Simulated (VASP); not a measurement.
# W8Se15 (a cell with a defect) in VASP: notebook

Runs on W8Se15 (a cell with a defect). Level: PBE. Tasks: single point.

All numbers are computed with VASP 6.6.1; they aren't measurements. Logs are shortened: lines on timing, memory, paths and dates and some standing lists are left out, and cuts for length are marked.

### 1 The cell of the first run

The cell holds a defect, 23 atoms: a = 6.658 Å, b = 6.658 Å, c = 13.124 Å, α = 90.00°, β = 90.00°, γ = 60.00°.

### 2 Single point, PBE

INCAR

```
SYSTEM = W8Se15
PREC = Accurate
ENCUT = 520
EDIFF = 1E-6
ISMEAR = 0
SIGMA = 0.1
LREAL = Auto
LASPH = .TRUE.
NELM = 100
ALGO = Normal
ISIF = 2
LWAVE = .FALSE.
LCHARG = .TRUE.
GGA = PE
LELF = .TRUE.
LVHAR = .TRUE.
NBANDS = 118
```

KPOINTS

```
Automatic mesh
0
G
  3 3 1
  0 0 0
```

POSCAR

```
W8Se15
1.0
    3.3290397200      5.7660659400      0.0000000000
   -3.3290397200      5.7660659400      0.0000000000
    0.0000000000      0.0000000000     13.1239100000
W Se
8 15
Direct
    0.1673052390      0.1652941485      0.2513572556
    0.3338906920      0.3324136895      0.7483092310
    0.1521114570      0.6728775475      0.2513052894
    0.3338918502      0.8324076805      0.7483077833
    0.6748871207      0.1501072601      0.2512932503
    0.8338885262      0.3324156871      0.7483091548
    0.6749021119      0.6728630855      0.2513002604
    0.8338884194      0.8324111165      0.7485449077
    0.1672253878      0.1657480849      0.6212038943
    0.3373087861      0.3353115135      0.1263375016
    0.1672231673      0.1657440620      0.8756906288
    0.3335455052      0.3315205970      0.3777114442
    0.1665666708      0.6660734776      0.6210901324
    0.3373136199      0.8252660436      0.1263432925
    0.1673157204      0.6656993804      0.8756007166
    0.3335439400      0.8328062318      0.3777077868
    0.6675515671      0.1650913562      0.6210940185
    0.8272702417      0.3352917321      0.1263355966
    0.6671788449      0.1658393776      0.8756016309
    0.8348312546      0.3315161424      0.3777105299
    0.6675492707      0.6660719678      0.6210863988
    0.6671743710      0.6656988705      0.8755995736
    0.8339640137      0.8319472159      0.1198637449
```

Potentials or basis: VASP PAW PBE potentials, release 64 (W_sv, Se).

Started as:

```
cat potpaw_PBE.64/W_sv/POTCAR potpaw_PBE.64/Se/POTCAR > POTCAR
mpirun -np 1 vasp_std > vasp.out
```

OUTCAR:

```text
SYSTEM = W8Se15
   PREC = Accurate
   ENCUT = 520
   EDIFF = 1E-6
   ISMEAR = 0
   LREAL = Auto
   LASPH = .TRUE.
   NELM = 100
   ISIF = 2
   GGA = PE

 ion  position               nearest neighbor table
   1  0.167  0.165  0.251-  12 2.53  20 2.53  16 2.53  14 2.56  10 2.56  18 2.56   7 3.33   3 3.33
                             5 3.33   5 3.33   7 3.33   3 3.33
   2  0.334  0.332  0.748-   9 2.54  15 2.55  19 2.55  17 2.55  11 2.55  13 2.55   4 3.33   6 3.33
                             8 3.33   8 3.33   6 3.33   4 3.33
   3  0.152  0.673  0.251-  23 2.52  10 2.55  14 2.55  16 2.58  12 2.58   7 3.18   5 3.18   1 3.33
                             1 3.33   5 3.48   7 3.48
   4  0.334  0.832  0.748-   9 2.54  22 2.55  15 2.55  13 2.55  11 2.55  21 2.55   6 3.33   2 3.33
                             8 3.33   8 3.33   2 3.33   6 3.33
   5  0.675  0.150  0.251-  23 2.52  18 2.55  10 2.55  12 2.58  20 2.58   3 3.18   7 3.18   1 3.33
                             1 3.33   7 3.48   3 3.48
   6  0.834  0.332  0.748-   9 2.54  22 2.55  19 2.55  17 2.55  11 2.55  21 2.55   4 3.33   8 3.33
                             2 3.33   2 3.33   8 3.33   4 3.33
   7  0.675  0.673  0.251-  23 2.52  18 2.55  14 2.55  20 2.58  16 2.58   3 3.18   5 3.18   1 3.33
                             1 3.33   5 3.48   3 3.48
   8  0.834  0.832  0.749-  22 2.54  15 2.54  19 2.54  17 2.55  13 2.55  21 2.55   6 3.33   4 3.33
                             2 3.33   2 3.33   4 3.33   6 3.33
   9  0.167  0.166  0.621-   2 2.54   6 2.54   4 2.54
  10  0.337  0.335  0.126-   5 2.55   3 2.55   1 2.56
  11  0.167  0.166  0.876-   6 2.55   2 2.55   4 2.55
  12  0.334  0.332  0.378-   1 2.53   3 2.58   5 2.58
  13  0.167  0.666  0.621-   8 2.55   4 2.55   2 2.55
  14  0.337  0.825  0.126-   7 2.55   3 2.55   1 2.56
  15  0.167  0.666  0.876-   8 2.54   2 2.55   4 2.55
  16  0.334  0.833  0.378-   1 2.53   3 2.58   7 2.58
  17  0.668  0.165  0.621-   8 2.55   2 2.55   6 2.55
  18  0.827  0.335  0.126-   5 2.55   7 2.55   1 2.56
  19  0.667  0.166  0.876-   8 2.54   6 2.55   2 2.55
  20  0.835  0.332  0.378-   1 2.53   7 2.58   5 2.58
  21  0.668  0.666  0.621-   8 2.55   4 2.55   6 2.55
  22  0.667  0.666  0.876-   8 2.54   6 2.55   4 2.55
  23  0.834  0.832  0.120-   5 2.52   7 2.52   3 2.52

  LATTYP: Found a hexagonal cell.
 ALAT       =     6.6580794439
 C/A-ratio  =     1.9711254740

  Lattice vectors:

 A1 = (   3.3290397200,  -5.7660659400,   0.0000000000)
 A2 = (   3.3290397200,   5.7660659400,   0.0000000000)
 A3 = (   0.0000000000,   0.0000000000,  13.1239100000)

Analysis of symmetry for initial positions (statically):
=====================================================================
 Subroutine PRICEL returns:
[... 154 lines left out ...]
   TEBEG  =    0.0;   TEEND  =   0.0 temperature during run
   PSTRESS=    0.0 pullay stress
   NELECT =     202.0000    total number of electrons
   NUPDOWN=      -1.0000    fix difference up-down
   EMIN   =  10.00;   EMAX   =-10.00  energy-range for DOS
   EFERMI =   0.00;   METHOD = LEGACY
   ISMEAR =     0;   SIGMA  =   0.10  broadening in eV -4-tet -1-fermi 0-gaus
   EFERMI_NEDOS =   21; number of points for ismear=-14 and -15
   IALGO  =     38    algorithm
   IMIX   =      4    mixing-type and parameters
     AMIX     =   0.40;   BMIX     =  1.00
     AMIX_MAG =   1.60;   BMIX_MAG =  1.00
  volume/ion in A,a.u.               =      21.91       147.83
  Fermi-wavevector in a.u.,A,eV,Ry     =   1.207150  2.281183 19.826571  1.457212
  Thomas-Fermi vector in A             =   2.342797
   LORBIT       =      0    0 simple, 1 ext, 2 COOP (PROOUT), +10 PAW based schemes
   GGA     = PE    functional components
   LHFCALC =     F    Hartree Fock is set to
   AEXX    =    0.0000 exact exchange contribution
   IVDW    =     0    specifies the selected vdW correction
   LEPSILON=     F    determine dielectric tensor
   LRPA    =     F    only Hartree local field effects (RPA)
 non-spin polarized calculation
 Gauss-broadening in eV      SIGMA  =   0.10
  energy-cutoff  :      520.00
  volume of cell :      503.84
 maximum number of plane-waves:     13609
 NGX is ok and might be reduce to    50
   NGX = 25   NGY = 25   NGZ = 49

 number of electron     201.9999998 magnetization

 Free energy of the ion-electron system (eV)
  ---------------------------------------------------
  ext. energy  EPLUGINS =         0.00000000
  ---------------------------------------------------
  free energy    TOTEN  =      -166.22999056 eV

  energy without entropy =     -166.22995701  energy(sigma->0) =     -166.22997379

 E-fermi :   5.6990     XC(G=0): -10.3201

 val. band max:        5.4551353080   @ k =   0.0000   0.0000   0.0000
 cond. band min:       5.9557814979   @ k =  -0.3333   0.3333   0.0000
 fundamental gap:      0.5006461900
 Fermi energy:         5.6989910862

 k-point     1 :       0.0000    0.0000    0.0000
  band No.  band energies     occupation
      1     -69.0074      2.00000
      2     -68.9154      2.00000
      3     -68.9080      2.00000
      4     -68.9080      2.00000
      5     -68.8764      2.00000
      6     -68.8688      2.00000
[... 569 lines left out ...]
    112       7.4900      0.00000
    113       7.5383      0.00000
 [bands above 113 left out]

------------------------ aborting loop because EDIFF is reached ----------------------------------------

  FORCE on cell =-STRESS in cart. coord.  units (eV):
  Direction    XX          YY          ZZ          XY          YZ          ZX
  --------------------------------------------------------------------------------------
  -------------------------------------------------------------------------------------
  Total       -7.5823068     -7.5735911      8.1095863     -0.0020640     -0.0003149     -0.0037725
  in kB      -24.1112717    -24.0835561     25.7879880     -0.0065635     -0.0010013     -0.0119964
  external PRESSURE =      -7.4689466 kB  Pullay stress =       0.0000000 kB

 VOLUME and BASIS-vectors are now :
 -----------------------------------------------------------------------------
  energy-cutoff  :      520.00
  volume of cell :      503.84
      direct lattice vectors                 reciprocal lattice vectors
     3.329039720  5.766065940  0.000000000     0.150193462  0.086714236  0.000000000
    -3.329039720  5.766065940  0.000000000    -0.150193462  0.086714236  0.000000000
     0.000000000  0.000000000 13.123910000     0.000000000  0.000000000  0.076196804

 POSITION                                       TOTAL-FORCE (eV/Angst)
 -----------------------------------------------------------------------------------
      0.00670      1.91779      3.29879         0.000658     -0.000914      0.001234
      0.00492      3.84195      9.82074        -0.000033      0.000066     -0.002944
     -1.73365      4.75694      3.29811        -0.011866     -0.007689      0.015996
     -1.65958      6.72496      9.82072        -0.000025      0.000062     -0.003177
      1.74701      4.75697      3.29795         0.011641     -0.006460      0.018174
      1.66942      6.72499      9.82074        -0.000030     -0.000215     -0.003375
[... 15 lines left out ...]
      0.00491      7.68544     11.49129        -0.002324      0.001473      0.046018
      0.00671      9.60575      1.57308         0.002120     -0.001111     -0.044181
 -----------------------------------------------------------------------------------
    total drift:                                0.005880     -0.006261      0.010708

  FREE ENERGIE OF THE ION-ELECTRON SYSTEM (eV)
  ---------------------------------------------------
  free  energy   TOTEN  =      -166.2299905602 eV

  energy  without entropy=     -166.2299570123  energy(sigma->0) =     -166.22997379
```

stdout:

```text
POSCAR found type information on POSCAR W Se
 POSCAR found :  2 types and      23 ions
 scaLAPACK will be used
 LDA part: xc-table for (Slater+PW92), standard interpolation
 POSCAR, INCAR and KPOINTS ok, starting setup
 FFT: planning ... GRIDC
 FFT: planning ... GRID_SOFT
 FFT: planning ... GRID
 WAVECAR not read
 entering main loop
```

Run time: 11 min. Hardware: 1 thread of Intel Xeon Platinum 8259CL at 2.50GHz (Skylake/Cascade Lake), shared host; peak memory 0.63 GiB.

What came out:

```yaml
Free_energy: -166.2300 eV
Pressure: -0.7 GPa
Largest_force: 0.051 eV/Å
Band_gap_on_the_k_mesh: 0.50 eV
```

Forces in eV/Å, atoms in the order of the input:
```
W    0.001 -0.001  0.001
W    0.000  0.000 -0.003
W   -0.012 -0.008  0.016
W    0.000  0.000 -0.003
W    0.012 -0.006  0.018
W    0.000  0.000 -0.003
W    0.000  0.014  0.017
W    0.000  0.000 -0.003
Se   0.001  0.001 -0.051
Se   0.001  0.013 -0.038
Se  -0.003  0.003  0.045
Se   0.004 -0.002  0.043
Se  -0.001  0.001 -0.050
Se   0.009 -0.006 -0.038
Se  -0.003  0.000  0.046
Se   0.003 -0.001  0.046
Se  -0.003  0.003 -0.046
Se  -0.012 -0.006 -0.037
Se  -0.001  0.000  0.046
Se   0.005 -0.005  0.042
Se  -0.002  0.000 -0.049
Se  -0.002  0.001  0.046
Se   0.002 -0.001 -0.044
```

Levels at points of the mesh, in eV from the valence-band top:
```tsv
k point	band 99	band 100	band 101	band 102	band 103	band 104
(0.00, 0.00, 0.00)	-0.87	-0.29	0.00	1.11	1.11	2.01
```

Caveat: the k points lie up to 0.48 Å⁻¹ apart; spin-orbit coupling is left out, which moves the levels of the heavy elements.

### 3 Single point, PBE

INCAR

```
PREC = Accurate
ENCUT = 520
EDIFF = 1E-7
ISMEAR = 0
SIGMA = 0.1
LREAL = Auto
LASPH = T
NELM = 60
ALGO = Normal
ISIF = 2
LWAVE = F
LCHARG = F
GGA = PE
NBANDS = 118
```

KPOINTS

```
Automatic mesh
0
Gamma
  3 3 1
```

POSCAR

```
W8Se15
1.0
    3.3290397200      5.7660659400      0.0000000000
   -3.3290397200      5.7660659400      0.0000000000
    0.0000000000      0.0000000000     13.1239100000
W Se
8 15
Direct
    0.1679769329      0.1653560570      0.2481451793
    0.3341156112      0.3327942091      0.7513743999
    0.1527946234      0.6729434187      0.2482274718
    0.3341117980      0.8327525892      0.7513723425
    0.6755804056      0.1501571162      0.2482443875
    0.8340683367      0.3327979583      0.7513710472
    0.6755734176      0.6729375223      0.2482425588
    0.8341004414      0.8327790393      0.7511373516
    0.1674321978      0.1661174043      0.6240198234
    0.3342648923      0.3315842394      0.1218111066
    0.1674203479      0.1661238779      0.8784687643
    0.3379623559      0.3353216545      0.3731814680
    0.1675267868      0.6660618419      0.6240851240
    0.3342423248      0.8328329514      0.1218108780
    0.1667868747      0.6664387683      0.8786005085
    0.3379610020      0.8253895510      0.3731796393
    0.6673853670      0.1662114129      0.6240841335
    0.8354608292      0.3316158345      0.1218153736
    0.6677594783      0.1654692863      0.8785963939
    0.8280269776      0.3353251363      0.3731908402
    0.6673833784      0.6660718891      0.6240846668
    0.6677473151      0.6664436359      0.8785994418
    0.8346704833      0.8319901307      0.3796573582
```

Potentials or basis: VASP PAW PBE potentials, release 64 (W_sv, Se).

Started as:

```
cat potpaw_PBE.64/W_sv/POTCAR potpaw_PBE.64/Se/POTCAR > POTCAR
mpirun -np 1 vasp_std > vasp.out
```

OUTCAR:

```text
PREC = Accurate
   ENCUT = 520
   EDIFF = 1E-7
   ISMEAR = 0
   LREAL = Auto
   LASPH = T
   NELM = 60
   ISIF = 2
   GGA = PE

 ion  position               nearest neighbor table
   1  0.168  0.165  0.248-  18 2.53  10 2.53  14 2.53  12 2.56  16 2.56  20 2.56   7 3.33   3 3.33
                             5 3.33   3 3.33   5 3.33   7 3.33
   2  0.334  0.333  0.751-  11 2.54  13 2.55  17 2.55   9 2.55  19 2.55  15 2.55   6 3.33   4 3.33
                             8 3.33   8 3.33   4 3.33   6 3.33
   3  0.153  0.673  0.248-  23 2.52  16 2.55  12 2.55  14 2.58  10 2.58   5 3.18   7 3.18   1 3.33
                             1 3.33   7 3.48   5 3.48
   4  0.334  0.833  0.751-  11 2.55  21 2.55  13 2.55   9 2.55  22 2.55  15 2.55   6 3.33   2 3.33
                             8 3.33   8 3.33   2 3.33   6 3.33
   5  0.676  0.150  0.248-  23 2.52  12 2.55  20 2.55  10 2.58  18 2.58   3 3.18   7 3.18   1 3.33
                             1 3.33   7 3.48   3 3.48
   6  0.834  0.333  0.751-  11 2.54  17 2.55  21 2.55   9 2.55  19 2.55  22 2.55   2 3.33   4 3.33
                             8 3.33   8 3.33   4 3.33   2 3.33
   7  0.676  0.673  0.248-  23 2.52  16 2.55  20 2.55  18 2.58  14 2.58   5 3.18   3 3.18   1 3.33
[... 237 lines left out ...]
      3     -68.9081      2.00000
      4     -68.9081      2.00000
      5     -68.8763      2.00000
      6     -68.8688      2.00000
[... 569 lines left out ...]
    112       7.4902      0.00000
    113       7.5381      0.00000
 [bands above 113 left out]

------------------------ aborting loop because EDIFF is reached ----------------------------------------

  FORCE on cell =-STRESS in cart. coord.  units (eV):
  Direction    XX          YY          ZZ          XY          YZ          ZX
  --------------------------------------------------------------------------------------
  -------------------------------------------------------------------------------------
  Total       -7.5868878     -7.5600357      8.1226462     -0.0018594      0.0009947      0.0067391
  in kB      -24.1258387    -24.0404508     25.8295178     -0.0059126      0.0031632      0.0214300
  external PRESSURE =      -7.4455906 kB  Pullay stress =       0.0000000 kB

 VOLUME and BASIS-vectors are now :
 -----------------------------------------------------------------------------
  energy-cutoff  :      520.00
  volume of cell :      503.84
      direct lattice vectors                 reciprocal lattice vectors
     3.329039720  5.766065940  0.000000000     0.150193462  0.086714236  0.000000000
    -3.329039720  5.766065940  0.000000000    -0.150193462  0.086714236  0.000000000
     0.000000000  0.000000000 13.123910000     0.000000000  0.000000000  0.076196804

 POSITION                                       TOTAL-FORCE (eV/Angst)
 -----------------------------------------------------------------------------------
      0.00872      1.92202      3.25664         0.001193     -0.000347     -0.002465
      0.00440      3.84545      9.86097         0.000077     -0.001045      0.003588
     -1.73160      4.76126      3.25771        -0.009478     -0.005739     -0.019191
     -1.65999      6.72822      9.86094        -0.001210      0.000911      0.004056
      1.74916      4.76126      3.25794         0.011816     -0.004742     -0.021691
      1.66875      6.72823      9.86093         0.000990      0.001215      0.003919
[... 15 lines left out ...]
      0.00434      7.69303     11.53066        -0.001270      0.001523      0.049237
      0.00892      9.61007      4.98259        -0.003704     -0.001015      0.048466
 -----------------------------------------------------------------------------------
    total drift:                                0.000945     -0.008708      0.016774

  FREE ENERGIE OF THE ION-ELECTRON SYSTEM (eV)
  ---------------------------------------------------
  free  energy   TOTEN  =      -166.2300244497 eV

  energy  without entropy=     -166.2299910182  energy(sigma->0) =     -166.23000773
```

OSZICAR:

```text
N       E                     dE             d eps       ncg     rms          rms(c)
DAV:   1     0.223349025864E+04    0.22335E+04   -0.10690E+05  1332   0.166E+03
DAV:   2     0.138059424471E+02   -0.22197E+04   -0.21686E+04  1358   0.450E+02
DAV:   3    -0.167006846029E+03   -0.18081E+03   -0.17708E+03  1412   0.117E+02
[... 13 lines left out ...]
DAV:  17    -0.166230023476E+03   -0.26639E-05   -0.42238E-06  1504   0.720E-03    0.309E-03
DAV:  18    -0.166230024130E+03   -0.65400E-06   -0.17921E-06  1360   0.585E-03    0.216E-03
DAV:  19    -0.166230024259E+03   -0.12912E-06   -0.58143E-07  1224   0.302E-03    0.182E-03
DAV:  20    -0.166230024374E+03   -0.11560E-06   -0.79017E-08   864   0.124E-03    0.997E-04
DAV:  21    -0.166230024450E+03   -0.75277E-07   -0.45319E-08   832   0.863E-04
   1 F= -.16623002E+03 E0= -.16623001E+03  d E =-.334315E-04
```

stdout:

```text
POSCAR found type information on POSCAR W Se
 POSCAR found :  2 types and      23 ions
 scaLAPACK will be used
 LDA part: xc-table for (Slater+PW92), standard interpolation
 POSCAR, INCAR and KPOINTS ok, starting setup
 FFT: planning ... GRIDC
 FFT: planning ... GRID_SOFT
 FFT: planning ... GRID
 WAVECAR not read
 entering main loop
```

Wall time 15 min (1 thread of Oxide Virtual Turin-like, shared host); peak memory 0.59 GiB.

What came out:

```
Free energy            : -166.2300 eV
Pressure               : -0.7 GPa
Largest force          : 0.052 eV/Å
Band gap on the k mesh : 0.50 eV
```

Forces on the atoms (eV/Å):
```
W    0.001  0.000 -0.002
W    0.000 -0.001  0.004
W   -0.009 -0.006 -0.019
W   -0.001  0.001  0.004
W    0.012 -0.005 -0.022
W    0.001  0.001  0.004
W    0.001  0.013 -0.021
W    0.001  0.001  0.003
Se  -0.001  0.000 -0.046
Se   0.004 -0.003 -0.043
Se   0.002  0.000  0.052
Se  -0.002  0.014  0.039
Se  -0.003 -0.001 -0.046
Se   0.003  0.004 -0.047
Se   0.000 -0.001  0.052
Se   0.012 -0.010  0.038
Se   0.000 -0.001 -0.046
Se   0.002  0.000 -0.040
Se   0.000 -0.001  0.048
Se  -0.014 -0.009  0.036
Se  -0.002  0.001 -0.046
Se  -0.001  0.002  0.049
Se  -0.004 -0.001  0.048
```

Stress tensor (GPa, compression positive):
```
-2.41  0.00  0.00
 0.00 -2.40  0.00
 0.00  0.00  2.58
```

Levels at points of the mesh, in eV from the valence-band top:
```
           k point  band 98  band 99  band 100  band 101  band 102  band 103  band 104  band 105
(0.00, 0.00, 0.00)    -1.06    -0.87     -0.29      0.00      1.11      1.11      2.01      2.01
```

Caveat: the k points lie up to 0.48 Å⁻¹ apart; spin-orbit coupling is left out, which moves the levels of the heavy elements.
